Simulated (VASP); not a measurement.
# OsRu (P-6m2) in VASP: a series of runs, part 2 of 2

VASP 6.6.1.

### Step 5. Single point, PBEsol

Contents of INCAR:

```
SYSTEM = OsRu
PREC = Accurate
ENCUT = 520
EDIFF = 1E-7
ISMEAR = 0
SIGMA = 0.15
LREAL = .False.
LASPH = .True.
NELM = 60
ALGO = Fast
ISIF = 2
LWAVE = .False.
LCHARG = .False.
GGA = PS
NBANDS = 18
```

Contents of KPOINTS:

```
regular mesh
0
Gamma
  24 24 12
  0 0 0
```

Contents of POSCAR:

```
OsRu
1.0
    2.6417349500      0.0000000000      0.0000000000
   -1.3208674750      2.2878095768      0.0000000000
    0.0000000000      0.0000000000      4.5824306747
Ru Os
1 1
Direct
    0.3333333333      0.6666666667      0.0000000000
    0.6666666667      0.3333333333      0.5000000000
```

Potentials or basis: VASP PAW PBE potentials, release 64 (Ru_pv, Os).

The run is started by

```sh
$ cat potpaw_PBE.64/Ru_pv/POTCAR potpaw_PBE.64/Os/POTCAR > POTCAR
$ mpirun -np 1 vasp_std > vasp.out
```

OUTCAR:

```text
SYSTEM = OsRu
   PREC = Accurate
   ENCUT = 520
   EDIFF = 1E-7
   ISMEAR = 0
   LREAL = .False.
   LASPH = .True.
   NELM = 60
   ISIF = 2
   GGA = PS

 ion  position               nearest neighbor table
   1  0.333  0.667  0.000-   2 2.75   2 2.75   2 2.75   2 2.75   2 2.75   2 2.75
   2  0.667  0.333  0.500-   1 2.75   1 2.75   1 2.75   1 2.75   1 2.75   1 2.75

  LATTYP: Found a hexagonal cell.
 ALAT       =     2.6417349500
 C/A-ratio  =     1.7346292347

  Lattice vectors:

 A1 = (   2.6417349500,   0.0000000000,   0.0000000000)
 A2 = (  -1.3208674750,   2.2878095768,   0.0000000000)
 A3 = (   0.0000000000,   0.0000000000,   4.5824306747)

Analysis of symmetry for initial positions (statically):
=====================================================================
 Subroutine PRICEL returns:
 Original cell was already a primitive cell.

 Routine SETGRP: Setting up the symmetry group for a
 hexagonal supercell.

 Subroutine GETGRP returns: Found 12 space group operations
 (whereof 12 operations were pure point group operations)
 out of a pool of 24 trial point group operations.

The static configuration has the point symmetry D_3h.

Analysis of symmetry for dynamics (positions and initial velocities):
=====================================================================
 Subroutine PRICEL returns:
 Original cell was already a primitive cell.

 Routine SETGRP: Setting up the symmetry group for a
 hexagonal supercell.

 Subroutine GETGRP returns: Found 12 space group operations
 (whereof 12 operations were pure point group operations)
 out of a pool of 24 trial point group operations.

The dynamic configuration has the point symmetry D_3h.

 Subroutine INISYM returns: Found 12 space group operations
 (whereof 12 operations are pure point group operations),
 and found     1 'primitive' translations

----------------------------------------------------------------------------------------

[... 112 lines left out ...]
     AMIX_MAG =   1.60;   BMIX_MAG =  1.00
  volume/ion in A,a.u.               =      13.85        93.45
  Fermi-wavevector in a.u.,A,eV,Ry     =   1.516168  2.865142 31.276611  2.298766
  Thomas-Fermi vector in A             =   2.625594
   LORBIT       =      0    0 simple, 1 ext, 2 COOP (PROOUT), +10 PAW based schemes
   GGA     = PS    functional components
   LHFCALC =     F    Hartree Fock is set to
   AEXX    =    0.0000 exact exchange contribution
   IVDW    =     0    specifies the selected vdW correction
   LEPSILON=     F    determine dielectric tensor
   LRPA    =     F    only Hartree local field effects (RPA)
 non-spin polarized calculation
 RMM-DIIS sequential band-by-band and
 Gauss-broadening in eV      SIGMA  =   0.15
  energy-cutoff  :      520.00
  volume of cell :       27.70
 maximum number of plane-waves:       771
 NGX is ok and might be reduce to    20
   NGX =  9   NGY =  9   NGZ = 17

 number of electron      22.0000001 magnetization

 Free energy of the ion-electron system (eV)
  ---------------------------------------------------
  ext. energy  EPLUGINS =         0.00000000
  ---------------------------------------------------
  free energy    TOTEN  =       -22.16621980 eV

  energy without entropy =      -22.15150330  energy(sigma->0) =      -22.15886155

 E-fermi :  10.8893     XC(G=0): -14.1850

 val. band max:       10.8818360700   @ k =   0.2917   0.2500   0.0833
 cond. band min:      10.8987227533   @ k =   0.0417   0.0417   0.3333
 fundamental gap:      0.0168866832
 Fermi energy:        10.8892954218

 k-point     1 :       0.0000    0.0000    0.0000
  band No.  band energies     occupation
      1     -32.1785      2.00000
      2     -31.6412      2.00000
      3     -31.6412      2.00000
      4       1.0522      2.00000
      5       4.0700      2.00000
      6       7.3800      2.00000
[... 481 lines left out ...]
      5       4.8353      2.00000
      6       4.9738      2.00000
[... 10 lines left out ...]
     17      21.5963      0.00000
     18      23.9497      0.00000

 [... further k-points ...]

------------------------ aborting loop because EDIFF is reached ----------------------------------------

  FORCE on cell =-STRESS in cart. coord.  units (eV):
  Direction    XX          YY          ZZ          XY          YZ          ZX
  --------------------------------------------------------------------------------------
  -------------------------------------------------------------------------------------
  Total        2.2226539      2.2226539     -6.2770603     -0.0000000     -0.0000000      0.0000000
  in kB      128.5811809    128.5811809   -363.1297775     -0.0000000     -0.0000000      0.0000000
  external PRESSURE =     -35.3224719 kB  Pullay stress =       0.0000000 kB

 VOLUME and BASIS-vectors are now :
 -----------------------------------------------------------------------------
  energy-cutoff  :      520.00
  volume of cell :       27.70
      direct lattice vectors                 reciprocal lattice vectors
     2.641734950  0.000000000  0.000000000     0.378539111  0.218549658  0.000000000
    -1.320867475  2.287809577  0.000000000     0.000000000  0.437099315  0.000000000
     0.000000000  0.000000000  4.582430675     0.000000000  0.000000000  0.218224796

 POSITION                                       TOTAL-FORCE (eV/Angst)
 -----------------------------------------------------------------------------------
     -0.00000      1.52521      0.00000        -0.000000     -0.000000      0.000000
      1.32087      0.76260      2.29122         0.000000      0.000000      0.000000
 -----------------------------------------------------------------------------------
    total drift:                                0.000000     -0.000000     -0.000000

  FREE ENERGIE OF THE ION-ELECTRON SYSTEM (eV)
  ---------------------------------------------------
  free  energy   TOTEN  =       -22.1662197961 eV

  energy  without entropy=      -22.1515032977  energy(sigma->0) =      -22.15886155
```

OSZICAR:

```text
N       E                     dE             d eps       ncg     rms          rms(c)
DAV:   1     0.184412929419E+03    0.18441E+03   -0.12881E+04 15372   0.127E+03
DAV:   2    -0.188598164668E+02   -0.20327E+03   -0.19624E+03 15618   0.393E+02
DAV:   3    -0.237102549998E+02   -0.48504E+01   -0.47891E+01 18282   0.625E+01
DAV:   4    -0.237548693652E+02   -0.44614E-01   -0.44494E-01 19704   0.578E+00
DAV:   5    -0.237556631713E+02   -0.79381E-03   -0.78801E-03 19574   0.640E-01    0.217E+01
RMM:   6    -0.224105911519E+02    0.13451E+01   -0.17557E+00 16419   0.107E+01    0.745E+00
RMM:   7    -0.224813321769E+02   -0.70741E-01   -0.10916E+00 16981   0.817E+00    0.519E+00
RMM:   8    -0.221754444935E+02    0.30589E+00   -0.21203E-01 16914   0.356E+00    0.146E+00
RMM:   9    -0.221707358831E+02    0.47086E-02   -0.18177E-02 17801   0.131E+00    0.125E+00
RMM:  10    -0.221662461626E+02    0.44897E-02   -0.88680E-03 17796   0.818E-01    0.158E-01
RMM:  11    -0.221662268998E+02    0.19263E-04   -0.59289E-04 18556   0.204E-01    0.449E-02
RMM:  12    -0.221662161512E+02    0.10749E-04   -0.14392E-04 18688   0.939E-02    0.334E-02
RMM:  13    -0.221662191931E+02   -0.30419E-05   -0.35016E-05 19563   0.392E-02    0.116E-02
RMM:  14    -0.221662198586E+02   -0.66549E-06   -0.49085E-06 19544   0.142E-02    0.402E-03
RMM:  15    -0.221662197710E+02    0.87516E-07   -0.10317E-06 16884   0.628E-03    0.113E-03
RMM:  16    -0.221662197961E+02   -0.25026E-07   -0.14944E-07 13911   0.273E-03
   1 F= -.22166220E+02 E0= -.22158862E+02  d E =-.147165E-01
```

It took 6.3 min on 1 thread of Oxide Virtual Turin-like, shared host; peak memory 0.28 GiB.

Results:

```yaml
Free_energy: -22.1662 eV
Pressure: -3.5 GPa
Band_gap_on_the_k_mesh: zero (band 11 reaches 12.76 eV, above the bottom of band 12 at 9.48 eV)
```

Stress tensor (GPa, compression positive):
```
 12.86   0.00   0.00
  0.00  12.86   0.00
  0.00   0.00 -36.31
```

Levels at points of the mesh, in eV from the Fermi level:
| k point | band 9 | band 10 | band 11 | band 12 | band 13 | band 14 |
| --- | --- | --- | --- | --- | --- | --- |
| (0.00, 0.00, 0.00) | -2.16 | -2.16 | -0.70 | -0.70 | -0.37 | 1.54 |
| (0.50, 0.00, 0.00) | -2.18 | -1.97 | 1.87 | 1.98 | 3.16 | 4.18 |
| (0.00, 0.00, 0.50) | -2.84 | -2.58 | -2.58 | 0.48 | 0.48 | 1.05 |
| (0.50, 0.00, 0.50) | -0.59 | 0.21 | 0.22 | 2.02 | 3.14 | 3.16 |

Caveat: the PAW data sets were made with another functional, which shifts forces and pressure a little; spin-orbit coupling is left out, which moves the levels of the heavy elements.

### Step 6. Single point, PBEsol

Contents of INCAR:

```
SYSTEM = OsRu
PREC     = Accurate       ! precision mode
ENCUT    = 520            ! plane-wave cutoff, eV
EDIFF    = 1E-6           ! SCF threshold, eV
ISMEAR   = 0              ! smearing method
SIGMA    = 0.15           ! smearing width, eV
LREAL    = .FALSE.        ! projectors in reciprocal space
LASPH    = .TRUE.         ! aspherical terms in the spheres
NELM     = 80             ! most SCF steps
ALGO     = Fast           ! electronic algorithm
ISIF     = 2              ! what is computed and relaxed
LWAVE    = .FALSE.        ! write WAVECAR
LCHARG   = .FALSE.        ! write CHGCAR
GGA      = PS             ! functional
NBANDS   = 18             ! bands
```

Contents of KPOINTS:

```
Automatic mesh
0
G
  24 24 12
  0 0 0
```

Contents of POSCAR:

```
OsRu
1.0
    2.7643714095      0.0000000000      0.0000000000
   -1.3821857048      2.3940158661      0.0000000000
    0.0000000000      0.0000000000      4.1848664401
Ru Os
1 1
Direct
    0.3333333333      0.6666666667      0.0000000000
    0.6666666667      0.3333333333      0.5000000000
```

Potentials or basis: VASP PAW PBE potentials, release 64 (Ru_pv, Os).

The run is started by

```sh
$ cat potpaw_PBE.64/Ru_pv/POTCAR potpaw_PBE.64/Os/POTCAR > POTCAR
$ mpirun -np 1 vasp_std > vasp.out
```

OUTCAR:

```text
SYSTEM = OsRu
   PREC = Accurate
   ENCUT = 520
   EDIFF = 1E-6
   ISMEAR = 0
   LREAL = .FALSE.
   LASPH = .TRUE.
   NELM = 80
   ISIF = 2
   GGA = PS

 ion  position               nearest neighbor table
   1  0.333  0.667  0.000-   2 2.63   2 2.63   2 2.63   2 2.63   2 2.63   2 2.63
   2  0.667  0.333  0.500-   1 2.63   1 2.63   1 2.63   1 2.63   1 2.63   1 2.63

  LATTYP: Found a hexagonal cell.
 ALAT       =     2.7643714095
 C/A-ratio  =     1.5138582412

  Lattice vectors:

 A1 = (   2.7643714095,   0.0000000000,   0.0000000000)
 A2 = (  -1.3821857048,   2.3940158661,   0.0000000000)
 A3 = (   0.0000000000,   0.0000000000,   4.1848664401)

Analysis of symmetry for initial positions (statically):
=====================================================================
 Subroutine PRICEL returns:
 Original cell was already a primitive cell.

 Routine SETGRP: Setting up the symmetry group for a
 hexagonal supercell.

 Subroutine GETGRP returns: Found 12 space group operations
 (whereof 12 operations were pure point group operations)
 out of a pool of 24 trial point group operations.

The static configuration has the point symmetry D_3h.

Analysis of symmetry for dynamics (positions and initial velocities):
[... 160 lines left out ...]

 E-fermi :  10.9059     XC(G=0): -14.1861

 val. band max:       10.9022571401   @ k =   0.3333   0.0000   0.1667
 cond. band min:      10.9069744718   @ k =   0.4167   0.0417   0.3333
 fundamental gap:      0.0047173317
 Fermi energy:        10.9059090986

 k-point     1 :       0.0000    0.0000    0.0000
  band No.  band energies     occupation
      1     -32.2639      2.00000
      2     -31.8178      2.00000
      3     -31.8178      2.00000
      4       1.1575      2.00000
      5       4.0713      2.00000
      6       8.0086      2.00000
[... 481 lines left out ...]
      5       4.9265      2.00000
      6       5.0014      2.00000
[... 10 lines left out ...]
     17      22.5291      0.00000
     18      23.1207      0.00000

 [... further k-points ...]

------------------------ aborting loop because EDIFF is reached ----------------------------------------

  FORCE on cell =-STRESS in cart. coord.  units (eV):
  Direction    XX          YY          ZZ          XY          YZ          ZX
  --------------------------------------------------------------------------------------
  -------------------------------------------------------------------------------------
  Total       -2.1038225     -2.1038225      1.6181845      0.0000000      0.0000000      0.0000000
  in kB     -121.7067487   -121.7067487     93.6124496      0.0000000      0.0000000      0.0000000
  external PRESSURE =     -49.9336826 kB  Pullay stress =       0.0000000 kB

 VOLUME and BASIS-vectors are now :
 -----------------------------------------------------------------------------
  energy-cutoff  :      520.00
  volume of cell :       27.70
      direct lattice vectors                 reciprocal lattice vectors
     2.764371409  0.000000000  0.000000000     0.361745892  0.208854088  0.000000000
    -1.382185705  2.394015866  0.000000000     0.000000000  0.417708176  0.000000000
     0.000000000  0.000000000  4.184866440     0.000000000  0.000000000  0.238956252

 POSITION                                       TOTAL-FORCE (eV/Angst)
 -----------------------------------------------------------------------------------
     -0.00000      1.59601      0.00000        -0.000000      0.000000      0.000000
      1.38219      0.79801      2.09243         0.000000      0.000000      0.000000
 -----------------------------------------------------------------------------------
    total drift:                                0.000000     -0.000000     -0.000000

  FREE ENERGIE OF THE ION-ELECTRON SYSTEM (eV)
  ---------------------------------------------------
  free  energy   TOTEN  =       -22.3776428456 eV

  energy  without entropy=      -22.3630536790  energy(sigma->0) =      -22.37034826
```

OSZICAR:

```text
N       E                     dE             d eps       ncg     rms          rms(c)
DAV:   1     0.185165316705E+03    0.18517E+03   -0.12896E+04 15372   0.128E+03
DAV:   2    -0.190836724422E+02   -0.20425E+03   -0.19690E+03 15588   0.394E+02
DAV:   3    -0.239357899198E+02   -0.48521E+01   -0.47884E+01 18604   0.626E+01
DAV:   4    -0.239794619230E+02   -0.43672E-01   -0.43590E-01 19404   0.564E+00
DAV:   5    -0.239802186798E+02   -0.75676E-03   -0.75112E-03 19662   0.626E-01    0.216E+01
RMM:   6    -0.226008544234E+02    0.13794E+01   -0.18172E+00 16276   0.111E+01    0.711E+00
RMM:   7    -0.223903283082E+02    0.21053E+00   -0.82502E-01 17011   0.620E+00    0.137E+00
RMM:   8    -0.223838960292E+02    0.64323E-02   -0.39137E-02 17548   0.193E+00    0.159E+00
RMM:   9    -0.223826305366E+02    0.12655E-02   -0.64207E-03 18007   0.657E-01    0.109E+00
RMM:  10    -0.223785708192E+02    0.40597E-02   -0.41410E-03 17347   0.712E-01    0.436E-01
RMM:  11    -0.223776935965E+02    0.87722E-03   -0.16350E-03 17892   0.375E-01    0.133E-01
RMM:  12    -0.223776759571E+02    0.17639E-04   -0.17386E-04 19092   0.988E-02    0.809E-02
RMM:  13    -0.223776426271E+02    0.33330E-04   -0.57934E-05 18769   0.566E-02    0.353E-02
RMM:  14    -0.223776423386E+02    0.28858E-06   -0.18760E-05 17701   0.273E-02    0.193E-02
RMM:  15    -0.223776428456E+02   -0.50704E-06   -0.32119E-06 14649   0.980E-03
   1 F= -.22377643E+02 E0= -.22370348E+02  d E =-.145892E-01
```

stdout:

```text
POSCAR found type information on POSCAR RuOs
 POSCAR found :  2 types and       2 ions
 scaLAPACK will be used
 -----------------------------------------------------------------------------
|                                                                             |
|                                                                             |
|     You enforced a specific xc type in the INCAR file but a different       |
|     I HOPE YOU KNOW WHAT YOU ARE DOING!                                     |
|                                                                             |
 -----------------------------------------------------------------------------

 LDA part: xc-table for (Slater+PW92), standard interpolation
 POSCAR, INCAR and KPOINTS ok, starting setup
 FFT: planning ... GRIDC
 FFT: planning ... GRID_SOFT
 FFT: planning ... GRID
 WAVECAR not read
 entering main loop
WARNING in EDDRMM: call to ZHEGV failed, returncode =   6  3     16
```

Run time: 6.2 min. Hardware: 1 thread of Oxide Virtual Turin-like, shared host; peak memory 0.3 GiB.

Results:

```yaml
Free_energy: -22.3776 eV
Pressure: -5.0 GPa
Band_gap_on_the_k_mesh: zero (band 11 reaches 12.25 eV, above the bottom of band 12 at 9.01 eV)
```

Stress tensor (GPa, compression positive):
```
-12.17   0.00   0.00
  0.00 -12.17   0.00
  0.00   0.00   9.36
```

Caveat: the PAW data sets were made with another functional, which shifts forces and pressure a little; spin-orbit coupling is left out, which moves the levels of the heavy elements.

### Step 7. Summary

```tsv
cell	further INCAR settings	gap on the mesh (eV)	pressure (GPa)
a = 2.879, b = 2.879, c = 3.859 Å, angles 90.0, 90.0, 120.0°, 2 atoms	ALGO = Fast; EDIFF = 1e-06; NBANDS = 18	none	6.4
a = 2.566, b = 2.566, c = 4.856 Å, angles 90.0, 90.0, 120.0°, 2 atoms	ALGO = Fast; EDIFF = 1e-07; NBANDS = 18	none	7.1
a = 2.804, b = 2.804, c = 4.068 Å, angles 90.0, 90.0, 120.0°, 2 atoms	ALGO = Fast; EDIFF = 1e-07; NBANDS = 18	none	-2.0
a = 2.642, b = 2.642, c = 4.582 Å, angles 90.0, 90.0, 120.0°, 2 atoms	ALGO = Fast; EDIFF = 1e-07; NBANDS = 18	none	-3.5
a = 2.764, b = 2.764, c = 4.185 Å, angles 90.0, 90.0, 120.0°, 2 atoms	ALGO = Fast; EDIFF = 1e-06; NBANDS = 18	none	-5.0
```

Alike in all rows: task single point; level PBEsol; potentials or basis VASP PAW PBE potentials, release 64 (Ru_pv, Os); no spin polarisation; k mesh 24 × 24 × 12; cutoff (eV) 520; smearing gaussian 0.15 eV.

Caveats: the PAW data sets were made with another functional, which shifts forces and pressure a little; spin-orbit coupling is left out, which moves the levels of the heavy elements.

Absolute energies hang on the potentials; compare differences alone.
